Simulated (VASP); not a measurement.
# Nd2Sn2O7 (I4_1/amd) in VASP: single point with LDA

Aim: the single point of Nd2Sn2O7 with LDA.

Program: VASP 6.6.1. These are calculated values, not measurements. Logs are shortened: lines on timing, memory, paths and dates and some standing lists are left out, and cuts for length are marked.

## Step 1: The cell of the first run

The typed cell holds 22 atoms: a = 7.388 Å, b = 7.391 Å, c = 7.391 Å, α = 59.97°, β = 60.02°, γ = 60.02°.

## Step 2: Single point, LDA, collinear spin, antiferromagnetic start

File INCAR:

```
  PREC = Accurate
  ENCUT = 520
  EDIFF = 1E-6
  ISMEAR = 0
  SIGMA = 0.02
  LREAL = Auto
  LASPH = True
  NELM = 150
  ALGO = Normal
  ISIF = 2
  LWAVE = False
  LCHARG = False
  ISPIN = 2
  MAGMOM = 3 3 -3 -3 0 0 0 0 0 0 0 0 0 0 0 0 0 0 0 0 0 0
  LORBIT = 11
  LMAXMIX = 6
  GGA = CA
  NBANDS = 119
  KPAR = 4
```

File KPOINTS:

```
Automatic mesh
0
Gamma
  4 4 4
```

File POSCAR:

```
Nd2Sn2O7
1.0
    0.0000000000      5.2237577458      5.2237577458
    5.2289066030      0.0000001363      5.2237576095
    5.2289066030      5.2237576095      0.0000001363
Nd Sn O
4 4 14
Direct
    0.6250000000      0.6250000000      0.6250000000
    0.1250000000      0.6250000000      0.6250000000
    0.6250000000      0.6250000000      0.1250000000
    0.6250000000      0.1250000000      0.6250000000
    0.1250000000      0.1250000000      0.1250000000
    0.6250000000      0.1250000000      0.1250000000
    0.1250000000      0.1250000000      0.6250000000
    0.1250000000      0.6250000000      0.1250000000
    0.4999999929      0.5000000071      0.5000000071
    0.7500000071      0.7499999929      0.7499999929
    0.7893174896      0.7893174811      0.2106825341
    0.0393175048      0.0393174659      0.4606825189
    0.2106824952      0.7893174811      0.2106825341
    0.2105617459      0.7894382541      0.7894382541
    0.7894382099      0.2105617901      0.2105617901
    0.7893174896      0.2106825341      0.7893174811
    0.2106824952      0.2106825341      0.7893174811
    0.4605617901      0.0394382099      0.0394382099
    0.0394382541      0.4605617459      0.4605617459
    0.4606825104      0.4606825189      0.0393174659
    0.4606825104      0.0393174659      0.4606825189
    0.0393175048      0.4606825189      0.0393174659
```

Potentials or basis: VASP PAW PBE potentials, release 64 (Nd, Sn_d, O).

Run with:

```console
cat potpaw_PBE.64/Nd/POTCAR potpaw_PBE.64/Sn_d/POTCAR potpaw_PBE.64/O/POTCAR > POTCAR
mpirun -np 4 vasp_std > vasp.out
```

OUTCAR:

```text
PREC = Accurate
   ENCUT = 520
   EDIFF = 1E-6
   ISMEAR = 0
   LREAL = Auto
   LASPH = True
   NELM = 150
   ISIF = 2
   ISPIN = 2
   LORBIT = 11
   GGA = CA

 ion  position               nearest neighbor table
   1  0.625  0.625  0.625-   9 2.26  10 2.26  11 2.52  16 2.52  20 2.52  21 2.52  14 2.52  19 2.52

   2  0.125  0.625  0.625-   9 2.26  10 2.26  12 2.52  13 2.52  17 2.52  22 2.52  19 2.52  14 2.52

   3  0.625  0.625  0.125-   9 2.26  10 2.26  11 2.52  13 2.52  20 2.52  22 2.52  15 2.52  18 2.52
[... 11 lines left out ...]
   9  0.500  0.500  0.500-   1 2.26   2 2.26   3 2.26   4 2.26
  10  0.750  0.750  0.750-   1 2.26   2 2.26   3 2.26   4 2.26
  11  0.789  0.789  0.211-   6 2.05   8 2.05   1 2.52   3 2.52
  12  0.039  0.039  0.461-   5 2.05   7 2.05   2 2.52   4 2.52
  13  0.211  0.789  0.211-   5 2.05   8 2.05   2 2.52   3 2.52
  14  0.211  0.789  0.789-   8 2.05   7 2.05   1 2.52   2 2.52
  15  0.789  0.211  0.211-   5 2.05   6 2.05   3 2.52   4 2.52
  16  0.789  0.211  0.789-   6 2.05   7 2.05   1 2.52   4 2.52
  17  0.211  0.211  0.789-   5 2.05   7 2.05   2 2.52   4 2.52
  18  0.461  0.039  0.039-   5 2.05   6 2.05   3 2.52   4 2.52
  19  0.039  0.461  0.461-   8 2.05   7 2.05   1 2.52   2 2.52
  20  0.461  0.461  0.039-   6 2.05   8 2.05   1 2.52   3 2.52
  21  0.461  0.039  0.461-   6 2.05   7 2.05   1 2.52   4 2.52
  22  0.039  0.461  0.039-   5 2.05   8 2.05   2 2.52   3 2.52

  LATTYP: Found a body centered tetragonal cell.
 ALAT       =     7.3875090507
 C/A-ratio  =     1.4156074983

  Lattice vectors:

 A1 = (   5.2289066030,   0.0000001363,   5.2237576095)
 A2 = (   5.2289066030,  -0.0000001363,  -5.2237576095)
 A3 = (  -5.2289066030,   5.2237576095,   0.0000001363)

Analysis of symmetry for initial positions (statically):
=====================================================================
 Subroutine PRICEL returns:
 Original cell was already a primitive cell.

 Routine SETGRP: Setting up the symmetry group for a
 body centered tetragonal supercell.

 Subroutine GETGRP returns: Found 16 space group operations
 (whereof  8 operations were pure point group operations)
 out of a pool of 16 trial point group operations.

The static configuration has the point symmetry D_2d.
 The point group associated with its full space group is D_4h.

Analysis of symmetry for dynamics (positions and initial velocities):
=====================================================================
 Subroutine PRICEL returns:
 Original cell was already a primitive cell.

 Routine SETGRP: Setting up the symmetry group for a
 body centered tetragonal supercell.

 Subroutine GETGRP returns: Found 16 space group operations
 (whereof  8 operations were pure point group operations)
 out of a pool of 16 trial point group operations.

The dynamic configuration has the point symmetry D_2d.
 The point group associated with its full space group is D_4h.

Analysis of structural, dynamic, and magnetic symmetry:
=====================================================================
 Subroutine PRICEL returns:
 Original cell was already a primitive cell.

 Routine SETGRP: Setting up the symmetry group for a
 body centered tetragonal supercell.

 Subroutine GETGRP returns: Found 16 space group operations
 (whereof  8 operations were pure point group operations)
 out of a pool of 16 trial point group operations.

The overall configuration has the point symmetry D_2d.
 The point group associated with its full space group is D_4h.

 Subroutine INISYM returns: Found 16 space group operations
 (whereof  8 operations are pure point group operations),
 and found     1 'primitive' translations

----------------------------------------------------------------------------------------

                                     Primitive cell

  volume of cell :     285.3691

  direct lattice vectors                    reciprocal lattice vectors
     0.000000000  5.223757746  5.223757746    -0.095622285  0.095716537  0.095716537
     5.228906603  0.000000136  5.223757609     0.095622285 -0.095716542  0.095716542
     5.228906603  5.223757609  0.000000136     0.095622285  0.095716542 -0.095716542

  length of vectors
     7.387509051  7.391150643  7.391150643     0.165731507  0.165731512  0.165731512

  position of ions in fractional coordinates (direct lattice)
     0.625000000  0.625000000  0.625000000
     0.125000000  0.625000000  0.625000000
     0.625000000  0.625000000  0.125000000
     0.625000000  0.125000000  0.625000000
     0.125000000  0.125000000  0.125000000
     0.625000000  0.125000000  0.125000000
[... 14 lines left out ...]
     0.460682510  0.039317466  0.460682519
     0.039317505  0.460682519  0.039317466

[... 57 lines left out ...]
  0.500000  0.250000 -0.000000     16.000000
 -0.250000  0.250000 -0.000000      8.000000
  0.500000  0.500000 -0.000000      2.000000
  0.000000  0.250000  0.250000      2.000000
  0.500000  0.250000  0.250000      4.000000
 -0.250000  0.250000  0.250000      8.000000
 -0.250000  0.500000  0.250000      4.000000
  0.500000 -0.250000  0.250000      2.000000
  0.000000  0.500000  0.500000      1.000000
   k-points           NKPTS =     13   k-points in BZ     NKDIM =     13   number of bands    NBANDS=    119
   number of dos      NEDOS =    301   number of ions     NIONS =     22
   total plane-waves  NPLWV = 175616
   dimension x,y,z NGX =    56 NGY =   56 NGZ =   56
   dimension x,y,z NGXF=   112 NGYF=  112 NGZF=  112
   ions per type =               4   4  14
   NGX,Y,Z   is equivalent  to a cutoff of  12.60, 12.60, 12.60 a.u.
   NGXF,Y,Z  is equivalent  to a cutoff of  25.20, 25.19, 25.19 a.u.
 SYSTEM =  unknown system
   PREC   = accura    normal or accurate (medium, high low for compatibility)
   ISTART =      0    job   : 0-new  1-cont  2-samecut
   ICHARG =      2    charge: 1-file 2-atom 10-const
   ISPIN  =      2    spin polarized calculation?
   LNONCOLLINEAR =      F non collinear calculations
   LSORBIT =      F    spin-orbit coupling
   LASPH  =      T    aspherical Exc in radial PAW
   ENCUT  =  520.0 eV  38.22 Ry    6.18 a.u.  13.74 13.74 13.74*2*pi/ulx,y,z
   NELM   =    150;   NELMIN=  2; NELMDL= -5     # of ELM steps
   EDIFF  = 0.1E-05   stopping-criterion for ELM
   LREAL  =      T    real-space projection
   EDIFFG = 0.1E-04   stopping-criterion for IOM
   NSW    =      0    number of steps for IOM
   IBRION =     -1    ionic relax: 0-MD 1-quasi-New 2-CG
   NFREE  =      0    steps in history (QN), initial steepest desc. (CG)
   ISIF   =      2    stress and relaxation
   ISYM   =      2    0-nonsym 1-usesym 2-fastsym
   POTIM  = 0.5000    time-step for ionic-motion
   TEBEG  =    0.0;   TEEND  =   0.0 temperature during run
   PSTRESS=    0.0 pullay stress
   NELECT =     196.0000    total number of electrons
   NUPDOWN=      -1.0000    fix difference up-down
   EMIN   =  10.00;   EMAX   =-10.00  energy-range for DOS
   EFERMI =   0.00;   METHOD = LEGACY
   ISMEAR =     0;   SIGMA  =   0.02  broadening in eV -4-tet -1-fermi 0-gaus
   EFERMI_NEDOS =   21; number of points for ismear=-14 and -15
   IALGO  =     38    algorithm
   IMIX   =      4    mixing-type and parameters
     AMIX     =   0.40;   BMIX     =  1.00
     AMIX_MAG =   1.60;   BMIX_MAG =  1.00
  volume/ion in A,a.u.               =      12.97        87.53
  Fermi-wavevector in a.u.,A,eV,Ry     =   1.444412  2.729544 28.386206  2.086327
  Thomas-Fermi vector in A             =   2.562710
   LORBIT       =     11    0 simple, 1 ext, 2 COOP (PROOUT), +10 PAW based schemes
   GGA     = CA    functional components
   LHFCALC =     F    Hartree Fock is set to
   AEXX    =    0.0000 exact exchange contribution
   IVDW    =     0    specifies the selected vdW correction
   LEPSILON=     F    determine dielectric tensor
   LRPA    =     F    only Hartree local field effects (RPA)
 spin polarized calculation
 Gauss-broadening in eV      SIGMA  =   0.02
  energy-cutoff  :      520.00
  volume of cell :      285.37
 maximum number of plane-waves:      7727
 NGX is ok and might be reduce to    56
   NGX = 27   NGY = 27   NGZ = 27

 number of electron     196.0000013 magnetization       0.0000000

 number of electron     196.0000014 magnetization      -0.0000000

 Free energy of the ion-electron system (eV)
  ---------------------------------------------------
  ext. energy  EPLUGINS =         0.00000000
  ---------------------------------------------------
  free energy    TOTEN  =      -182.50849194 eV

  energy without entropy =     -182.50759899  energy(sigma->0) =     -182.50804546

 E-fermi :   6.7939     XC(G=0): -11.7824

 val. band max:        6.7688589633   @ k =   0.0000   0.0000   0.0000
 cond. band min:       6.7971275854   @ k =   0.0000   0.5000   0.5000
 fundamental gap:      0.0282686221
 Fermi energy:         6.7939334136

 spin component 1

 k-point     1 :       0.0000    0.0000    0.0000
  band No.  band energies     occupation
      1     -29.8821      1.00000
      2     -29.8146      1.00000
      3     -28.6392      1.00000
      4     -28.5694      1.00000
      5     -15.4940      1.00000
      6     -15.4917      1.00000
[... 1458 lines left out ...]
    109       8.3888      0.00000
    110       8.4725      0.00000
 Fermi energy:         6.7939334136

 spin component 2

 k-point     1 :       0.0000    0.0000    0.0000
  band No.  band energies     occupation
      1     -29.8821      1.00000
      2     -29.8146      1.00000
      3     -28.6393      1.00000
      4     -28.5695      1.00000
      5     -15.4940      1.00000
      6     -15.4917      1.00000
[... 1458 lines left out ...]
    109       8.3888      0.00000
    110       8.4725      0.00000
 [bands above 110 left out]

------------------------ aborting loop because EDIFF is reached ----------------------------------------

  FORCE on cell =-STRESS in cart. coord.  units (eV):
  Direction    XX          YY          ZZ          XY          YZ          ZX
  --------------------------------------------------------------------------------------
  -------------------------------------------------------------------------------------
  Total        1.4956798      1.4884842      1.4884842     -0.0000000      0.0000001     -0.0000000
  in kB        8.3973507      8.3569519      8.3569519     -0.0000000      0.0000004     -0.0000000
  external PRESSURE =       8.3704182 kB  Pullay stress =       0.0000000 kB

 VOLUME and BASIS-vectors are now :
 -----------------------------------------------------------------------------
  energy-cutoff  :      520.00
  volume of cell :      285.37
      direct lattice vectors                 reciprocal lattice vectors
     0.000000000  5.223757746  5.223757746    -0.095622285  0.095716537  0.095716537
     5.228906603  0.000000136  5.223757609     0.095622285 -0.095716542  0.095716542
     5.228906603  5.223757609  0.000000136     0.095622285  0.095716542 -0.095716542

 POSITION                                       TOTAL-FORCE (eV/Angst)
 -----------------------------------------------------------------------------------
      6.53613      6.52970      6.52970        -0.000000     -0.000000     -0.000000
      6.53613      3.91782      3.91782        -0.000000     -0.000000     -0.000000
      3.92168      3.91782      6.52970        -0.000000      0.000000     -0.000000
      3.92168      6.52970      3.91782        -0.000000      0.000000     -0.000000
      1.30723      1.30594      1.30594        -0.000000      0.000000     -0.000000
      1.30723      3.91782      3.91782        -0.000000     -0.000000     -0.000000
[... 14 lines left out ...]
      2.61445      4.81299      2.61188        -0.000000      0.037420      0.000000
      2.61445      0.41077      2.61188        -0.000000     -0.037420     -0.000000
 -----------------------------------------------------------------------------------
    total drift:                                0.000000      0.000000      0.000000

  FREE ENERGIE OF THE ION-ELECTRON SYSTEM (eV)
  ---------------------------------------------------
  free  energy   TOTEN  =      -182.5084919371 eV

  energy  without entropy=     -182.5075989899  energy(sigma->0) =     -182.50804546

 total charge

# of ion       s       p       d       f       tot
--------------------------------------------------
    1        1.971   5.430   0.466   3.152  11.019
    2        1.971   5.430   0.466   3.152  11.019
    3        1.971   5.430   0.466   3.152  11.019
    4        1.971   5.430   0.466   3.152  11.019
    5        0.906   1.138  10.415   0.000  12.459
    6        0.906   1.138  10.415   0.000  12.459
[... 14 lines left out ...]
   21        1.551   3.467   0.000   0.000   5.018
   22        1.551   3.467   0.000   0.000   5.018
--------------------------------------------------
tot         33.254  74.826  43.525  12.609 164.214

 magnetization (x)

# of ion       s       p       d       f       tot
--------------------------------------------------
    1       -0.006  -0.109   0.020   2.921   2.825
    2       -0.006  -0.109   0.020   2.921   2.825
    3        0.006   0.109  -0.020  -2.921  -2.825
    4        0.006   0.109  -0.020  -2.921  -2.825
    5       -0.002  -0.000   0.000   0.000  -0.002
    6       -0.002  -0.000   0.000   0.000  -0.002
[... 14 lines left out ...]
   21        0.000   0.000   0.000   0.000   0.000
   22        0.000   0.000   0.000   0.000   0.000
--------------------------------------------------
tot          0.000   0.000   0.000  -0.000  -0.000
```

It took 26 min on 4 MPI ranks of Intel Xeon Platinum 8488C (Sapphire Rapids), shared host; peak memory 0.78 GiB.

Results:

```yaml
Free_energy: -182.5085 eV
Pressure: 0.8 GPa
Largest_force: 0.037 eV/Å
Band_gap_on_the_k_mesh: 0.03 eV (least direct gap 0.03 eV)
Net_moment: 0.00 μB per cell
Site_moments: Nd +2.83, -2.83 (each value once); Sn -0.00, +0.00 (each value once); O +0.00, -0.02, +0.02 (each value once) μB
Valence_electrons_inside_the_program's_atomic_spheres: Nd 11.02; Sn 12.46; O 5.04, 5.02 (each value once)
```

Forces on the atoms (eV/Å):
```
Nd   0.000  0.000  0.000
Nd   0.000  0.000  0.000
Nd   0.000  0.000  0.000
Nd   0.000  0.000  0.000
Sn   0.000  0.000  0.000
Sn   0.000  0.000  0.000
Sn   0.000  0.000  0.000
Sn   0.000  0.000  0.000
O    0.000  0.000  0.000
O    0.000  0.000  0.000
O    0.000  0.000 -0.037
O    0.000  0.000 -0.037
O    0.000  0.037  0.000
O   -0.036  0.000  0.000
O    0.036  0.000  0.000
O    0.000 -0.037  0.000
O    0.000  0.000  0.037
O   -0.036  0.000  0.000
O    0.036  0.000  0.000
O    0.000  0.000  0.037
O    0.000  0.037  0.000
O    0.000 -0.037  0.000
```

Levels at points of the mesh, in eV from the valence-band top:
Spin up:
```csv
k point,band 95,band 96,band 97,band 98,band 99,band 100,band 101,band 102
"(0.00, 0.00, 0.00)",-0.10,-0.09,-0.02,0.00,0.10,0.14,0.18,0.21
"(0.50, 0.00, 0.00)",-0.12,-0.12,-0.03,-0.01,0.08,0.14,0.18,0.18
"(0.50, 0.50, 0.00)",-0.12,-0.12,-0.03,-0.03,0.14,0.14,0.16,0.16
"(0.00, 0.50, 0.50)",-0.12,-0.10,-0.06,-0.01,0.03,0.11,0.16,0.20
```
Spin down:
| k point | band 94 | band 95 | band 96 | band 97 | band 98 | band 99 | band 100 | band 101 | band 102 | band 103 |
| --- | --- | --- | --- | --- | --- | --- | --- | --- | --- | --- |
| (0.00, 0.00, 0.00) | -0.20 | -0.10 | -0.09 | -0.02 | 0.00 | 0.10 | 0.14 | 0.18 | 0.21 | 0.28 |
| (0.50, 0.00, 0.00) | -0.22 | -0.12 | -0.09 | -0.04 | -0.01 | 0.08 | 0.13 | 0.13 | 0.19 | 0.29 |
| (0.50, 0.50, 0.00) | -0.18 | -0.12 | -0.12 | -0.03 | -0.03 | 0.14 | 0.14 | 0.16 | 0.16 | 0.18 |
| (0.00, 0.50, 0.50) | -0.22 | -0.12 | -0.10 | -0.06 | -0.01 | 0.03 | 0.11 | 0.16 | 0.20 | 0.27 |

Caveat: the magnetic or orbital state may not be the lowest; semilocal functionals underestimate gaps, and a narrow one can read as zero; the PAW data sets were made with another functional, which shifts forces and pressure a little; spin-orbit coupling is left out, which moves the levels of the heavy elements; semilocal functionals describe open f shells poorly, which spoils levels, moments and volumes. A k mesh can miss the band edges.
